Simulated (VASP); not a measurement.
# Mn2Ga2S5: magnetic orders, part 2 of 3

Aim: compare collinear orders of Mn2Ga2S5. The start is a computed cell from the Materials Project.

VASP 6.6.1, plane waves and PAW; the level of theory is named at each step.

Still holding for the runs below: The magnetic state follows from one typed start and may not be the lowest.

So far: Set-up; Magnetic order, 9 atoms, start order ferro.

**2. Magnetic order, 9 atoms, start order ferro (continued)**

Level of this step: PBEsol, DFT+U (Mn d 4 eV), spin-polarised, from parallel moments; plane waves and PAW (Mn_pv, Ga_d, S) (VASP).

Valence density in the ac plane at fractional y = 0.333, with atoms of Mn and Ga and S within 0.2 Å of it. It is the smooth field of the valence electrons, not physical close to the nuclei.

Values in e/Å³, 24 rows by 14 columns, each cell a mean:
```
 0  0  0  0  0  0  0  0  0  0  0  0  0  0
 0  0  0  0  0  0  0  1  1  1  1  1  1  0
 0  0  0  0  0  0  1  1  1  0  1  1  1  1
 0  0  0  0  0  0  0  1  1  1  1  1  1  0
 0  0  0  0  0  0  0  0  0  0  0  0  0  0
 0  0  0  0  0  0  0  0  0  0  0  0  0  0
 0  0  0  0  0  0  0  0  0  0  0  0  0  0
 0  0  0  0  0  0  0  0  0  0  0  0  0  0
 0  0  0  0  0  0  0  1  3  4  3  1  0  0
 0  0  0  0  0  0  1  4 10 14 13  6  1  0
 0  0  0  0  0  0  0  1  2  4  3  1  0  0
 0  0  0  0  0  0  0  0  0  0  0  0  0  0
 0  0  0  0  0  0  0  0  0  0  0  0  0  0
 0  0  0  0  0  0  0  0  0  0  0  0  0  0
 0  0  0  0  0  0  0  0  0  0  0  0  0  0
 0  0  0  0  0  0  1  1  1  1  1  1  1  0
 0  0  0  0  0  0  1  1  1  0  1  1  1  0
 0  0  0  0  0  0  0  1  1  1  1  1  0  0
 0  0  0  0  0  0  0  1  1  2  2  1  0  0
 0  0  0  0  0  0  1  3  9 13 11  5  1  0
 0  0  0  0  0  0  1  2  4  6  6  3  1  0
 0  0  0  0  0  0  0  0  0  0  0  0  0  0
 0  0  0  0  0  0  0  0  0  0  0  0  0  0
 0  0  0  0  0  0  0  0  0  0  0  0  0  0
```
Columns run along a (3.7 Å), rows up along c (15.3 Å). Atoms in or near the plane, at fractional coordinates: Mn at (0.67, 0.60), Ga at (0.67, 0.17), S at (0.67, 0.32), S at (0.67, 0.89).

The largest moment at the end is 4.54 μB, and the moments of the cell sum to 9.99 μB.

**3. Magnetic order, 9 atoms, start order antiferro**

This step: PBEsol, DFT+U (Mn d 4 eV), spin-polarised, from moments of both signs; plane waves and PAW (Mn_pv, Ga_d, S) (VASP 6.6.1).

INCAR reads:

```
SYSTEM = Mn2Ga2S5
PREC = Normal
ENCUT = 350
EDIFF = 1E-06
NELM = 150
ISMEAR = -1
SIGMA = 0.02
LREAL = .FALSE.
ALGO = Normal
GGA = PS
NBANDS = 55
ISPIN = 2
MAGMOM = 4.5 -4.5 0 0 0 0 0 0 0
LDAU = .TRUE.
LDAUTYPE = 2
LDAUL = 2 -1 -1
LDAUU = 4 0 0
LDAUJ = 0 0 0
LDAUPRINT = 1
LASPH = .TRUE.
LMAXMIX = 4
LORBIT = 11
LWAVE = .FALSE.
LCHARG = .TRUE.
KPAR = 4
AMIX = 0.2
BMIX = 1E-04
AMIX_MAG = 0.8
BMIX_MAG = 1E-04
```

POSCAR reads:

```
Mn2Ga2S5
1.0
    3.7279544901      0.0000000000      0.0000000000
   -1.8639772451      3.2285032926      0.0000000000
    0.0000000000      0.0000000000     15.3334560000
Mn Ga S
2 2 5
Direct
    0.3333333300      0.6666666700      0.4018990000
    0.6666666700      0.3333333300      0.5981010000
    0.3333333300      0.6666666700      0.8286040000
    0.6666666700      0.3333333300      0.1713960000
    0.0000000000      0.0000000000      0.5000000000
    0.3333333300      0.6666666700      0.6831100000
    0.6666666700      0.3333333300      0.3168900000
    0.3333333300      0.6666666700      0.1058920000
    0.6666666700      0.3333333300      0.8941080000
```

KPOINTS reads:

```
Automatic mesh
0
Gamma
8 8 2
0 0 0
```

PAW data sets: Mn_pv, Ga_d and S (PBE family, release 64).

The run is started by

```sh
$ mpirun -np 4 vasp_std
```

Output:

```text
[banner, memory and clock lines left out]
running    4 mpi-ranks, on    1 nodes
 distrk:  each k-point on    1 cores,    4 groups
 distr:  one band on    1 cores,    1 groups

 POSCAR found type information on POSCAR MnGaS
 POSCAR found :  3 types and       9 ions
 [... a notice as in an earlier step ...]

 LDA part: xc-table for (Slater+PW92), standard interpolation
 POSCAR, INCAR and KPOINTS ok, starting setup
 FFT: planning ... GRIDC
 FFT: planning ... GRID_SOFT
 FFT: planning ... GRID
 WAVECAR not read
 entering main loop
       N       E                     dE             d eps       ncg     rms          rms(c)
DAV:   1     0.769899624063E+03    0.76990E+03   -0.32130E+04  5330   0.149E+03
DAV:   2     0.717626600760E+02   -0.69814E+03   -0.65202E+03  4606   0.491E+02
DAV:   3    -0.435582373335E+02   -0.11532E+03   -0.11234E+03  5240   0.157E+02
DAV:   4    -0.508262340520E+02   -0.72680E+01   -0.72049E+01  5457   0.430E+01
DAV:   5    -0.510821318209E+02   -0.25590E+00   -0.25541E+00  5756   0.794E+00    0.193E+01
DAV:   6    -0.509992561592E+02    0.82876E-01   -0.70473E+00  5538   0.243E+01    0.171E+01
DAV:   7    -0.508118795687E+02    0.18738E+00   -0.25441E+00  5401   0.130E+01    0.139E+01
DAV:   8    -0.507961417044E+02    0.15738E-01   -0.12796E+00  5450   0.852E+00    0.921E+00
DAV:   9    -0.507848485821E+02    0.11293E-01   -0.67616E-01  5701   0.837E+00    0.503E+00
DAV:  10    -0.507664289816E+02    0.18420E-01   -0.18772E-01  5476   0.467E+00    0.237E+00
DAV:  11    -0.507612371355E+02    0.51918E-02   -0.69316E-02  4984   0.249E+00    0.723E-01
DAV:  12    -0.507527660293E+02    0.84711E-02   -0.24890E-02  6240   0.120E+00    0.472E-01
DAV:  13    -0.507526168792E+02    0.14915E-03   -0.19838E-02  4961   0.816E-01    0.309E-01
DAV:  14    -0.507528031223E+02   -0.18624E-03   -0.13904E-03  6072   0.230E-01    0.241E-01
DAV:  15    -0.507528270633E+02   -0.23941E-04   -0.19966E-04  5370   0.924E-02    0.172E-01
DAV:  16    -0.507528210577E+02    0.60055E-05   -0.27804E-04  5644   0.136E-01    0.309E-02
DAV:  17    -0.507528132357E+02    0.78220E-05   -0.56847E-05  5201   0.490E-02    0.360E-02
DAV:  18    -0.507528139914E+02   -0.75567E-06   -0.12459E-05  4947   0.147E-02    0.204E-02
DAV:  19    -0.507528140701E+02   -0.78713E-07   -0.86301E-07  3665   0.813E-03
   1 F= -.50752814E+02 E0= -.50752814E+02  d E =-.966698E-06  mag=    -0.0000
```

Elapsed: 61 s, on 4 MPI ranks of AMD EPYC 7R43, shared host; peak memory 1 GiB.

Parts of OUTCAR (step 3):

```text
The static configuration has the point symmetry D_3d.

 Found     20 irreducible k-points:

   NELECT =      82.0000    total number of electrons

atom =   1  type =  1  l = 2

 onsite density matrix

spin component  1

  0.9341  0.0000  0.0000  0.0102 -0.0000
  0.0000  0.9458  0.0000 -0.0000  0.0102
  0.0000  0.0000  0.9262  0.0000  0.0000
  0.0102 -0.0000  0.0000  0.9458 -0.0000
 -0.0000  0.0102  0.0000 -0.0000  0.9341

spin component  2

  0.0437  0.0000  0.0000  0.0370 -0.0000
  0.0000  0.0680  0.0000 -0.0000  0.0370
  0.0000  0.0000  0.0133  0.0000  0.0000
  0.0370 -0.0000  0.0000  0.0680 -0.0000
 -0.0000  0.0370  0.0000 -0.0000  0.0437

 occupancies and eigenvectors

  o =  0.0133  v =  0.0000  0.0000  0.0000  0.0000  0.0000 -0.0000  0.0000  1.0000  0.0000 -0.0000      0.0000  0.0000  0.0000  0.0000  0.0000  0.0000  0.0000  0.0000  0.0000  0.0000
  o =  0.0168  v =  0.0000  0.0000  0.0000  0.0000  0.0000 -0.6743  0.3249 -0.0000  0.4885 -0.4485      0.0000  0.0000  0.0000  0.0000  0.0000  0.0000  0.0000  0.0000  0.0000  0.0000
  o =  0.0168  v =  0.0000  0.0000  0.0000  0.0000  0.0000  0.4485  0.4885  0.0000 -0.3249 -0.6743      0.0000  0.0000  0.0000  0.0000  0.0000  0.0000  0.0000  0.0000  0.0000  0.0000
  o =  0.0948  v =  0.0000  0.0000  0.0000  0.0000  0.0000 -0.4890 -0.4474 -0.0000 -0.6750 -0.3241      0.0000  0.0000  0.0000  0.0000  0.0000  0.0000  0.0000  0.0000  0.0000  0.0000
  o =  0.0948  v =  0.0000  0.0000  0.0000  0.0000  0.0000  0.3241 -0.6750  0.0000  0.4474 -0.4890      0.0000  0.0000  0.0000  0.0000  0.0000  0.0000  0.0000  0.0000  0.0000  0.0000
  o =  0.9262  v = -0.0000  0.0000  1.0000  0.0000 -0.0000  0.0000  0.0000  0.0000  0.0000  0.0000      0.0000  0.0000  0.0000  0.0000  0.0000  0.0000  0.0000  0.0000  0.0000  0.0000
  o =  0.9281  v = -0.7211  0.2771 -0.0000  0.4179 -0.4781  0.0000  0.0000  0.0000  0.0000  0.0000      0.0000  0.0000  0.0000  0.0000  0.0000  0.0000  0.0000  0.0000  0.0000  0.0000
  o =  0.9281  v =  0.4781  0.4179  0.0000 -0.2771 -0.7211  0.0000  0.0000  0.0000  0.0000  0.0000      0.0000  0.0000  0.0000  0.0000  0.0000  0.0000  0.0000  0.0000  0.0000  0.0000
  o =  0.9517  v = -0.4179 -0.4781 -0.0000 -0.7211 -0.2771  0.0000  0.0000  0.0000  0.0000  0.0000      0.0000  0.0000  0.0000  0.0000  0.0000  0.0000  0.0000  0.0000  0.0000  0.0000
  o =  0.9517  v =  0.2771 -0.7211  0.0000  0.4781 -0.4179  0.0000  0.0000  0.0000  0.0000  0.0000      0.0000  0.0000  0.0000  0.0000  0.0000  0.0000  0.0000  0.0000  0.0000  0.0000

atom =   2  type =  1  l = 2

 onsite density matrix

spin component  1

spin component  2

 occupancies and eigenvectors

  o =  0.0133  v = -0.0000  0.0000  1.0000  0.0000 -0.0000  0.0000  0.0000  0.0000  0.0000  0.0000      0.0000  0.0000  0.0000  0.0000  0.0000  0.0000  0.0000  0.0000  0.0000  0.0000
  o =  0.0168  v = -0.6749  0.3243 -0.0000  0.4889 -0.4476  0.0000  0.0000  0.0000  0.0000  0.0000      0.0000  0.0000  0.0000  0.0000  0.0000  0.0000  0.0000  0.0000  0.0000  0.0000
  o =  0.0168  v =  0.4476  0.4889  0.0000 -0.3243 -0.6749  0.0000  0.0000  0.0000  0.0000  0.0000      0.0000  0.0000  0.0000  0.0000  0.0000  0.0000  0.0000  0.0000  0.0000  0.0000
  o =  0.0948  v = -0.4890 -0.4474 -0.0000 -0.6750 -0.3241  0.0000  0.0000  0.0000  0.0000  0.0000      0.0000  0.0000  0.0000  0.0000  0.0000  0.0000  0.0000  0.0000  0.0000  0.0000
  o =  0.0948  v =  0.3241 -0.6750  0.0000  0.4474 -0.4890  0.0000  0.0000  0.0000  0.0000  0.0000      0.0000  0.0000  0.0000  0.0000  0.0000  0.0000  0.0000  0.0000  0.0000  0.0000
  o =  0.9262  v =  0.0000  0.0000  0.0000  0.0000  0.0000 -0.0000  0.0000  1.0000  0.0000 -0.0000      0.0000  0.0000  0.0000  0.0000  0.0000  0.0000  0.0000  0.0000  0.0000  0.0000
  o =  0.9281  v =  0.0000  0.0000  0.0000  0.0000  0.0000 -0.7211  0.2771 -0.0000  0.4179 -0.4781      0.0000  0.0000  0.0000  0.0000  0.0000  0.0000  0.0000  0.0000  0.0000  0.0000
  o =  0.9281  v =  0.0000  0.0000  0.0000  0.0000  0.0000  0.4781  0.4179  0.0000 -0.2771 -0.7211      0.0000  0.0000  0.0000  0.0000  0.0000  0.0000  0.0000  0.0000  0.0000  0.0000
  o =  0.9517  v =  0.0000  0.0000  0.0000  0.0000  0.0000 -0.4179 -0.4781 -0.0000 -0.7211 -0.2770      0.0000  0.0000  0.0000  0.0000  0.0000  0.0000  0.0000  0.0000  0.0000  0.0000
  o =  0.9517  v =  0.0000  0.0000  0.0000  0.0000  0.0000  0.2770 -0.7211  0.0000  0.4781 -0.4179      0.0000  0.0000  0.0000  0.0000  0.0000  0.0000  0.0000  0.0000  0.0000  0.0000

 E-fermi :   4.7485

 spin component 1
 k-point     1 :       0.0000    0.0000    0.0000
  band No.  band energies     occupation
    ...
     37       3.1885      1.00000
     38       3.7697      1.00000
     39       3.7697      1.00000
     40       4.5434      0.99996
     41       4.5434      0.99996
     42       4.9252      0.00015
     43       5.4495      0.00000
     44       7.6251      0.00000
     45       7.7251      0.00000
     46       7.7251      0.00000
    ...

 k-point     2 :       0.1250    0.0000    0.0000
  band No.  band energies     occupation
    ...
     37       3.0970      1.00000
     38       3.2230      1.00000
     39       3.5925      1.00000
     40       4.0047      1.00000
     41       4.4512      1.00000
     42       5.7395      0.00000
     43       6.0947      0.00000
     44       7.5467      0.00000
     45       7.7957      0.00000
     46       7.9154      0.00000
    ...

 k-point     3 :       0.2500    0.0000    0.0000
  band No.  band energies     occupation
    ...
     37       2.7035      1.00000
     38       2.7599      1.00000
     39       3.1632      1.00000
     40       3.5449      1.00000
     41       4.3062      1.00000
     42       6.1877      0.00000
     43       6.2774      0.00000
     44       7.1303      0.00000
     45       7.6543      0.00000
     46       7.9075      0.00000
    ...

 k-point     4 :       0.3750   -0.0000    0.0000
  band No.  band energies     occupation
    ...
     37       2.2385      1.00000
     38       2.4434      1.00000
     39       2.8128      1.00000
     40       3.5040      1.00000
     41       4.2171      1.00000
     42       5.7624      0.00000
     43       6.0412      0.00000
     44       6.7671      0.00000
     45       7.2311      0.00000
     46       7.7051      0.00000
    ...

  Total       -1.9434822     -1.9434822     -2.6457974      0.0000000      0.0000000      0.0000000
  in kB      -16.8724928    -16.8724928    -22.9696978      0.0000000      0.0000000      0.0000000
  external PRESSURE =     -18.9048945 kB  Pullay stress =       0.0000000 kB

 POSITION                                       TOTAL-FORCE (eV/Angst)
 -----------------------------------------------------------------------------------
     -0.00000      2.15234      6.16250         0.000000     -0.000000      0.173153
      1.86398      1.07617      9.17096        -0.000000     -0.000000     -0.173153
     -0.00000      2.15234     12.70536        -0.000000     -0.000000     -0.307575
      1.86398      1.07617      2.62809        -0.000000      0.000000      0.307575
      0.00000      0.00000      7.66673        -0.000000     -0.000000      0.000000
     -0.00000      2.15234     10.47444         0.000000      0.000000      0.560945
      1.86398      1.07617      4.85902         0.000000     -0.000000     -0.560945
     -0.00000      2.15234      1.62369        -0.000000     -0.000000      0.169415
      1.86398      1.07617     13.70977        -0.000000     -0.000000     -0.169415
 -----------------------------------------------------------------------------------
    total drift:                                0.000000      0.000000      0.000000

  FREE ENERGIE OF THE ION-ELECTRON SYSTEM (eV)
  ---------------------------------------------------
  free  energy   TOTEN  =       -50.7528140701 eV

  energy  without entropy=      -50.7528131034  energy(sigma->0) =      -50.75281359

 total charge
# of ion       s       p       d       tot
------------------------------------------
    1        0.229   6.188   4.904  11.321
    2        0.229   6.188   4.904  11.321
    3        0.830   0.729  10.043  11.602
    4        0.830   0.729  10.043  11.602
    5        1.318   2.414   0.000   3.732
    6        1.321   2.422   0.000   3.743
    7        1.321   2.422   0.000   3.743
    8        1.338   2.338   0.000   3.677
    9        1.338   2.338   0.000   3.677
--------------------------------------------------
tot          8.756  25.769  29.893  64.419

 magnetization (x)
# of ion       s       p       d       tot
------------------------------------------
    1        0.030   0.028   4.439   4.497
    2       -0.030  -0.028  -4.439  -4.497
    3       -0.007  -0.008  -0.002  -0.018
    4        0.007   0.008   0.002   0.018
    5        0.000   0.000   0.000   0.000
    6       -0.012  -0.016   0.000  -0.028
    7        0.012   0.016   0.000   0.028
    8        0.001   0.012   0.000   0.013
    9       -0.001  -0.012   0.000  -0.013
--------------------------------------------------
tot          0.000   0.000   0.000   0.000

[... 8 parts as in an earlier step ...]

[... 4 further parts left out ...]
```

The gap is read on the k-mesh alone, so it is an upper bound where the band edges lie off the mesh.

This step gave:

* free energy (TOTEN): -50.7528 eV
* Fermi energy: 4.748 eV
* metallic: no
* gap on the k-mesh: 0.3816 eV
* least direct gap on the k-mesh: 0.3818 eV

Spin moment in the PAW sphere by atom:

| atom | spin moment in the PAW sphere (μB) |
| --- | --- |
| Mn1 | 4.50 |
| Mn2 | -4.50 |
| Ga3 | -0.02 |
| Ga4 | 0.02 |
| S5 | 0.00 |
| S6 | -0.03 |
| S7 | 0.03 |
| S8 | 0.01 |
| S9 | -0.01 |

Force by atom:

| atom | x (eV/Å) | y (eV/Å) | z (eV/Å) | size |
| --- | --- | --- | --- | --- |
| Mn1 | 0.000 | 0.000 | 0.173 | 0.173 |
| Mn2 | 0.000 | 0.000 | -0.173 | 0.173 |
| Ga3 | 0.000 | 0.000 | -0.308 | 0.308 |
| Ga4 | 0.000 | 0.000 | 0.308 | 0.308 |
| S5 | 0.000 | 0.000 | 0.000 | 0.000 |
| S6 | 0.000 | 0.000 | 0.561 | 0.561 |
| S7 | 0.000 | 0.000 | -0.561 | 0.561 |
| S8 | 0.000 | 0.000 | 0.169 | 0.169 |
| S9 | 0.000 | 0.000 | -0.169 | 0.169 |

Spin density in the ac plane at fractional y = 0.333, with atoms of Mn and Ga and S within 0.2 Å of it.

Values in e/Å³, 24 rows by 14 columns, each cell a mean:
```
 0.0  0.0  0.0  0.0  0.0  0.0  0.0  0.0  0.0  0.0  0.0  0.0  0.0  0.0
 0.0  0.0  0.0  0.0  0.0  0.0  0.0  0.0  0.0  0.0  0.0  0.0  0.0  0.0
 0.0  0.0  0.0  0.0  0.0  0.0  0.0  0.0  0.0  0.0  0.0  0.0  0.0  0.0
 0.0  0.0  0.0  0.0  0.0  0.0  0.0  0.0  0.0  0.0  0.0  0.0  0.0  0.0
 0.0  0.0  0.0  0.0  0.0  0.0  0.0  0.0  0.0  0.0  0.0  0.0  0.0  0.0
 0.0  0.0  0.0  0.0  0.0  0.0  0.0  0.0  0.0  0.0  0.0  0.0  0.0  0.0
 0.0  0.0  0.0  0.0  0.0  0.0  0.0  0.0  0.0  0.0  0.0  0.0  0.0  0.0
 0.0  0.0  0.0  0.0  0.0  0.0  0.0  0.0 -0.1 -0.1 -0.1  0.0  0.0  0.0
 0.0  0.0  0.0  0.0  0.0  0.0 -0.1 -0.4 -1.0 -1.5 -1.3 -0.6 -0.2 -0.1
 0.0  0.0  0.0  0.0  0.0 -0.1 -0.3 -1.4 -4.0 -5.9 -5.1 -2.2 -0.6 -0.2
 0.0  0.0  0.0  0.0  0.0  0.0 -0.1 -0.4 -0.9 -1.4 -1.2 -0.5 -0.2 -0.1
 0.0  0.0  0.0  0.0  0.0  0.0  0.0  0.0 -0.1 -0.1 -0.1  0.0  0.0  0.0
 0.0  0.0  0.0  0.0  0.0  0.0  0.0  0.0  0.0  0.0  0.0  0.0  0.0  0.0
 0.0  0.0  0.1  0.1  0.0  0.0  0.0  0.0  0.0  0.0  0.0  0.0  0.0  0.0
 0.0  0.1  0.1  0.1  0.1  0.0  0.0  0.0  0.0  0.0  0.0  0.0  0.0  0.0
 0.0  0.0  0.0  0.0  0.0  0.0  0.0  0.0  0.0  0.0  0.0  0.0  0.0  0.0
 0.0  0.0  0.0  0.0  0.0  0.0  0.0  0.0  0.0  0.0  0.0  0.0  0.0  0.0
 0.0  0.0  0.0  0.0  0.0  0.0  0.0  0.0  0.0  0.0  0.0  0.0  0.0  0.0
 0.0  0.0  0.0  0.0  0.0  0.0  0.0  0.0  0.0  0.0  0.0  0.0  0.0  0.0
 0.0  0.0  0.0  0.0  0.0  0.0  0.0  0.0  0.0  0.0  0.0  0.0  0.0  0.0
 0.0  0.0  0.0  0.0  0.0  0.0  0.0  0.0  0.0  0.0  0.0  0.0  0.0  0.0
 0.0  0.0  0.0  0.0  0.0  0.0  0.0  0.0  0.0  0.0  0.0  0.0  0.0  0.0
 0.0  0.0  0.0  0.0  0.0  0.0  0.0  0.0  0.0  0.0  0.0  0.0  0.0  0.0
 0.0  0.0  0.0  0.0  0.0  0.0  0.0  0.0  0.0  0.0  0.0  0.0  0.0  0.0
```
Columns run along a (3.7 Å), rows up along c (15.3 Å). Atoms in or near the plane, at fractional coordinates: Mn at (0.67, 0.60), Ga at (0.67, 0.17), S at (0.67, 0.32), S at (0.67, 0.89).

Valence density in the ac plane at fractional y = 0.333, with atoms of Mn and Ga and S within 0.2 Å of it. It is the smooth field of the valence electrons, not physical close to the nuclei.

Ten steps, logarithmic in the rise over the least value, from '0' (0 e/Å³) to '9' (14 e/Å³), each cell a mean:
```
00000011222110
10000133444432
21111234323443
21111233444332
11111111111111
01110000000000
11111100000001
22222111111111
11211124676532
11111137999852
11111124676521
22222111111111
22222110000011
11221100000001
11111112222211
11111234444432
11001234423443
10000123444322
00000123555421
11111146899752
22222235787632
22222111121111
11111000000000
00000000000000
```
Columns run along a (3.7 Å), rows up along c (15.3 Å). Atoms in or near the plane, at fractional coordinates: Mn at (0.67, 0.60), Ga at (0.67, 0.17), S at (0.67, 0.32), S at (0.67, 0.89).

The largest moment at the end is 4.50 μB, and the moments of the cell sum to 0.00 μB.

(Part 2 of 3 ends here.)

[Lines on the potential files, build, host, timing and source positions are cut from VASP's logs without a mark.]

[Logs are printed without paths, hosts, clocks, repeated set-up lines and the standing remarks that a program may print on its own settings, such as how far it seeks lower states.]

[Hosts, paths, dates, database ids (printed as entryN), source tags and the programs' standing remarks are cut or masked in the printed files.]

[Runs that stopped without an error message from VASP are left out.]

[In band tables of VASP the shares of atoms and orbitals are scaled to a sum of 1 inside the atoms' spheres.]
